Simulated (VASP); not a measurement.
# ZrPbO3 (P4/mmm) in VASP: a series of runs

The runs below take ZrPbO3 through single point, with PBEsol.

Everything below comes from runs of VASP 6.6.1. Logs are shortened: lines on timing, memory, paths and dates and some standing lists are left out, and cuts for length are marked.

## 1. The cell of the first run

Symmetry: P4/mmm, No. 123, tetragonal system. Conventional cell: a = 4.141 Å, b = 4.141 Å, c = 4.203 Å, α = 90.00°, β = 90.00°, γ = 90.00°. Zr (site symmetry 4/mmm) has 6 O at 2.07 to 2.10 Å within 2.7 Å. Pb (site symmetry 4/mmm) has 12 O at 2.93 to 2.95 Å and 8 Zr at 3.60 Å within 3.9 Å. Within 2.7 Å of O (site symmetry mmm) lie 2 Zr at 2.07 Å. Within 2.8 Å of O (site symmetry 4/mmm) lie 2 Zr at 2.10 Å.

## 2. Single point, PBEsol (strain +0.000 along x and y, +0.015 along z)

The input, INCAR:

```
ALGO = Normal
EDIFF = 1E-6
ENCUT = 520
GGA = PS
ISIF = 2
ISMEAR = 0
LASPH = T
LCHARG = F
LREAL = F
LWAVE = F
NBANDS = 30
NELM = 60
PREC = Accurate
SIGMA = 0.05
```

The input, KPOINTS:

```
k-points
0
Gamma
  8 8 8
```

The input, POSCAR:

```
ZrPbO3
1.0
    4.1412871314      0.0000000000      0.0000000000
    0.0000000000      4.1412871314      0.0000000000
    0.0000000000      0.0000000000      4.2034064384
Zr Pb O
1 1 3
Direct
    0.0000000000      0.0000000000      0.0000000000
    0.5000000000      0.5000000000      0.5000000000
    0.5000000000      0.0000000000      0.0000000000
    0.0000000000      0.0000000000      0.5000000000
    0.0000000000      0.5000000000      0.0000000000
```

Potentials or basis: VASP PAW PBE potentials, release 64 (Zr_sv, Pb_d, O).

Command:

```
$ cat potpaw_PBE.64/Zr_sv/POTCAR potpaw_PBE.64/Pb_d/POTCAR potpaw_PBE.64/O/POTCAR > POTCAR
$ mpirun -np 1 vasp_std > vasp.out
```

OUTCAR:

```text
EDIFF = 1E-6
   ENCUT = 520
   GGA = PS
   ISIF = 2
   ISMEAR = 0
   LASPH = T
   LREAL = F
   NELM = 60
   PREC = Accurate

 ion  position               nearest neighbor table
   1  0.000  0.000  0.000-   3 2.07   5 2.07   5 2.07   3 2.07   4 2.10   4 2.10   2 3.60   2 3.60
                             2 3.60   2 3.60   2 3.60   2 3.60   2 3.60   2 3.60
   2  0.500  0.500  0.500-   4 2.93   4 2.93   4 2.93   4 2.93   5 2.95   3 2.95   3 2.95   3 2.95
                             5 2.95   5 2.95   5 2.95   3 2.95   1 3.60   1 3.60   1 3.60   1 3.60
   3  0.500  0.000  0.000-   1 2.07   1 2.07   2 2.95   2 2.95   2 2.95   2 2.95
   4  0.000  0.000  0.500-   1 2.10   1 2.10   2 2.93   2 2.93   2 2.93   2 2.93
   5  0.000  0.500  0.000-   1 2.07   1 2.07   2 2.95   2 2.95   2 2.95   2 2.95

  LATTYP: Found a simple tetragonal cell.
 ALAT       =     4.1412871314
 C/A-ratio  =     1.0150000000

  Lattice vectors:

 A1 = (   4.1412871314,   0.0000000000,   0.0000000000)
 A2 = (   0.0000000000,   4.1412871314,   0.0000000000)
 A3 = (   0.0000000000,   0.0000000000,   4.2034064384)

Analysis of symmetry for initial positions (statically):
=====================================================================
 Subroutine PRICEL returns:
 Original cell was already a primitive cell.

 Routine SETGRP: Setting up the symmetry group for a
 simple tetragonal supercell.

 Subroutine GETGRP returns: Found 16 space group operations
 (whereof 16 operations were pure point group operations)
 out of a pool of 16 trial point group operations.

The static configuration has the point symmetry D_4h.

Analysis of symmetry for dynamics (positions and initial velocities):
=====================================================================
 Subroutine PRICEL returns:
 Original cell was already a primitive cell.

 Routine SETGRP: Setting up the symmetry group for a
 simple tetragonal supercell.

 Subroutine GETGRP returns: Found 16 space group operations
 (whereof 16 operations were pure point group operations)
 out of a pool of 16 trial point group operations.

The dynamic configuration has the point symmetry D_4h.

 Subroutine INISYM returns: Found 16 space group operations
 (whereof 16 operations are pure point group operations),
 and found     1 'primitive' translations
[... 98 lines left out ...]
   LASPH  =      T    aspherical Exc in radial PAW
   ENCUT  =  520.0 eV  38.22 Ry    6.18 a.u.   7.70  7.70  7.82*2*pi/ulx,y,z
   NELM   =     60;   NELMIN=  2; NELMDL= -5     # of ELM steps
   EDIFF  = 0.1E-05   stopping-criterion for ELM
   LREAL  =      F    real-space projection
   EDIFFG = 0.1E-04   stopping-criterion for IOM
   NSW    =      0    number of steps for IOM
   IBRION =     -1    ionic relax: 0-MD 1-quasi-New 2-CG
   NFREE  =      0    steps in history (QN), initial steepest desc. (CG)
   ISIF   =      2    stress and relaxation
   ISYM   =      2    0-nonsym 1-usesym 2-fastsym
   POTIM  = 0.5000    time-step for ionic-motion
   TEBEG  =    0.0;   TEEND  =   0.0 temperature during run
   PSTRESS=    0.0 pullay stress
   NELECT =      44.0000    total number of electrons
   NUPDOWN=      -1.0000    fix difference up-down
   EMIN   =  10.00;   EMAX   =-10.00  energy-range for DOS
   EFERMI =   0.00;   METHOD = LEGACY
   ISMEAR =     0;   SIGMA  =   0.05  broadening in eV -4-tet -1-fermi 0-gaus
   EFERMI_NEDOS =   21; number of points for ismear=-14 and -15
   IALGO  =     38    algorithm
   IMIX   =      4    mixing-type and parameters
     AMIX     =   0.40;   BMIX     =  1.00
     AMIX_MAG =   1.60;   BMIX_MAG =  1.00
  volume/ion in A,a.u.               =      14.42        97.30
  Fermi-wavevector in a.u.,A,eV,Ry     =   1.388678  2.624222 26.237854  1.928428
  Thomas-Fermi vector in A             =   2.512782
   LORBIT       =      0    0 simple, 1 ext, 2 COOP (PROOUT), +10 PAW based schemes
   GGA     = PS    functional components
   LHFCALC =     F    Hartree Fock is set to
   AEXX    =    0.0000 exact exchange contribution
   IVDW    =     0    specifies the selected vdW correction
   LEPSILON=     F    determine dielectric tensor
   LRPA    =     F    only Hartree local field effects (RPA)
 non-spin polarized calculation
 Gauss-broadening in eV      SIGMA  =   0.05
  energy-cutoff  :      520.00
  volume of cell :       72.09
 maximum number of plane-waves:      1964
 NGX is ok and might be reduce to    32
   NGX = 15   NGY = 15   NGZ = 15

 number of electron      44.0000004 magnetization

 Free energy of the ion-electron system (eV)
  ---------------------------------------------------
  ext. energy  EPLUGINS =         0.00000000
  ---------------------------------------------------
  free energy    TOTEN  =       -41.08290360 eV

  energy without entropy =      -41.08290360  energy(sigma->0) =      -41.08290360

 E-fermi :   5.6527     XC(G=0): -11.2025

 val. band max:        5.2864883448   @ k =   0.5000   0.5000   0.0000
 cond. band min:       7.5163531230   @ k =   0.5000   0.0000   0.0000
 fundamental gap:      2.2298647782
 Fermi energy:         5.6526870462

 k-point     1 :       0.0000    0.0000    0.0000
  band No.  band energies     occupation
      1     -41.5716      2.00000
      2     -19.8007      2.00000
      3     -19.8007      2.00000
      4     -19.7777      2.00000
      5     -11.4317      2.00000
      6     -11.0434      2.00000
[... 781 lines left out ...]
     29      13.5584      0.00000
     30      15.7863      0.00000

 [... further k-points ...]

------------------------ aborting loop because EDIFF is reached ----------------------------------------

  FORCE on cell =-STRESS in cart. coord.  units (eV):
  Direction    XX          YY          ZZ          XY          YZ          ZX
  --------------------------------------------------------------------------------------
  -------------------------------------------------------------------------------------
  Total       -0.5047579     -0.5047579     -1.9505041      0.0000000     -0.0000000      0.0000000
  in kB      -11.2181601    -11.2181601    -43.3496277      0.0000000     -0.0000000      0.0000000
  external PRESSURE =     -21.9286493 kB  Pullay stress =       0.0000000 kB

 VOLUME and BASIS-vectors are now :
 -----------------------------------------------------------------------------
  energy-cutoff  :      520.00
  volume of cell :       72.09
      direct lattice vectors                 reciprocal lattice vectors
     4.141287131  0.000000000  0.000000000     0.241470820  0.000000000  0.000000000
     0.000000000  4.141287131  0.000000000     0.000000000  0.241470820  0.000000000
     0.000000000  0.000000000  4.203406438     0.000000000  0.000000000  0.237902286

 POSITION                                       TOTAL-FORCE (eV/Angst)
 -----------------------------------------------------------------------------------
      0.00000      0.00000      0.00000         0.000000      0.000000      0.000000
      2.07064      2.07064      2.10170         0.000000      0.000000      0.000000
      2.07064      0.00000      0.00000         0.000000      0.000000      0.000000
      0.00000      0.00000      2.10170         0.000000      0.000000      0.000000
      0.00000      2.07064      0.00000         0.000000      0.000000      0.000000
 -----------------------------------------------------------------------------------
    total drift:                                0.000000      0.000000     -0.000000

  FREE ENERGIE OF THE ION-ELECTRON SYSTEM (eV)
  ---------------------------------------------------
  free  energy   TOTEN  =       -41.0829036040 eV

  energy  without entropy=      -41.0829036040  energy(sigma->0) =      -41.08290360
```

OSZICAR:

```text
N       E                     dE             d eps       ncg     rms          rms(c)
DAV:   1     0.521795461524E+03    0.52180E+03   -0.23015E+04  4522   0.167E+03
DAV:   2     0.114309160001E+02   -0.51036E+03   -0.47864E+03  4994   0.471E+02
DAV:   3    -0.456644779716E+02   -0.57095E+02   -0.55675E+02  5600   0.163E+02
DAV:   4    -0.487416651948E+02   -0.30772E+01   -0.30703E+01  7250   0.341E+01
DAV:   5    -0.488409305462E+02   -0.99265E-01   -0.99225E-01  6158   0.496E+00    0.299E+01
DAV:   6    -0.414126177298E+02    0.74283E+01   -0.36330E+01  6124   0.389E+01    0.118E+01
DAV:   7    -0.411748901690E+02    0.23773E+00   -0.28662E+00  5764   0.102E+01    0.944E+00
DAV:   8    -0.411085247804E+02    0.66365E-01   -0.62482E-01  6188   0.777E+00    0.425E+00
DAV:   9    -0.410823356964E+02    0.26189E-01   -0.11404E-01  6312   0.254E+00    0.379E-01
DAV:  10    -0.410834134435E+02   -0.10777E-02   -0.95144E-03  6092   0.108E+00    0.688E-01
DAV:  11    -0.410829159910E+02    0.49745E-03   -0.17144E-03  6384   0.461E-01    0.100E-01
DAV:  12    -0.410828950412E+02    0.20950E-04   -0.24301E-04  6110   0.157E-01    0.381E-02
DAV:  13    -0.410829039523E+02   -0.89112E-05   -0.30324E-05  6438   0.657E-02    0.161E-02
DAV:  14    -0.410829036040E+02    0.34834E-06   -0.20872E-06  4660   0.163E-02
   1 F= -.41082904E+02 E0= -.41082904E+02  d E =-.506066E-27
```

It took 3.7 min on 1 thread of AMD EPYC 7R13, shared host; peak memory 0.26 GiB.

Results:

```
Free energy            : -41.0829 eV
Pressure               : -2.2 GPa
Band gap on the k mesh : 2.23 eV, indirect (least direct gap 2.30 eV)
```

Caveat: the cell differs from its parent crystal (strain +0.000 along x and y, +0.015 along z); the PAW data sets were made with another functional, which shifts forces and pressure a little; spin-orbit coupling is left out, which moves the levels of the heavy elements. A k mesh can miss the band edges.

## 3. Single point, PBEsol (strain +0.030 along x and y, -0.030 along z)

The input, INCAR:

```
SYSTEM = ZrPbO3
ALGO = Normal
EDIFF = 1E-7
ENCUT = 520
GGA = PS
ISIF = 2
ISMEAR = 0
LASPH = .True.
LCHARG = .False.
LREAL = .False.
LWAVE = .False.
NBANDS = 30
NELM = 80
PREC = Accurate
SIGMA = 0.05
```

The input, KPOINTS:

```
k-points
0
Gamma
  8 8 8
  0 0 0
```

POSCAR, as its differences from that of step 2:

```diff
@@ -2,5 +2,5 @@
 1.0
-    4.1412871314      0.0000000000      0.0000000000
-    0.0000000000      4.1412871314      0.0000000000
-    0.0000000000      0.0000000000      4.2034064384
+    4.2655257453      0.0000000000      0.0000000000
+    0.0000000000      4.2655257453      0.0000000000
+    0.0000000000      0.0000000000      4.0170485175
 Zr Pb O
```

Potentials or basis: VASP PAW PBE potentials, release 64 (Zr_sv, Pb_d, O).

Command:

```
$ cat potpaw_PBE.64/Zr_sv/POTCAR potpaw_PBE.64/Pb_d/POTCAR potpaw_PBE.64/O/POTCAR > POTCAR
$ mpirun -np 1 vasp_std > vasp.out
```

Run time: 3.8 min. Hardware: 1 thread of AMD EPYC 7R13, shared host; peak memory 0.26 GiB.

The run converged. Its results:

```
Free energy            : -40.9478 eV
Pressure               : -3.4 GPa
Band gap on the k mesh : 1.94 eV, indirect (least direct gap 1.94 eV)
```

Stress tensor (GPa, compression positive):
```
-8.10  0.00  0.00
 0.00 -8.10  0.00
 0.00  0.00  5.93
```

Levels at points of the mesh, in eV from the valence-band top:
```
           k point  band 20  band 21  band 22  band 23  band 24  band 25
(0.00, 0.00, 0.00)    -0.54    -0.54    -0.31     3.46     3.62     3.62
(0.50, 0.00, 0.00)    -0.58    -0.34    -0.20     2.31     3.65     4.74
(0.50, 0.50, 0.00)    -1.31    -0.60    -0.14     4.05     4.05     4.52
(0.00, 0.00, 0.50)    -0.58    -0.58    -0.01     1.94     3.55     4.86
(0.50, 0.00, 0.50)    -1.95    -0.98     0.00     3.99     4.14     4.50
(0.50, 0.50, 0.50)    -0.17    -0.08    -0.08     5.35     5.51     5.51
```

Caveat: the cell differs from its parent crystal (strain +0.030 along x and y, -0.030 along z); the PAW data sets were made with another functional, which shifts forces and pressure a little; spin-orbit coupling is left out, which moves the levels of the heavy elements. A k mesh can miss the band edges.
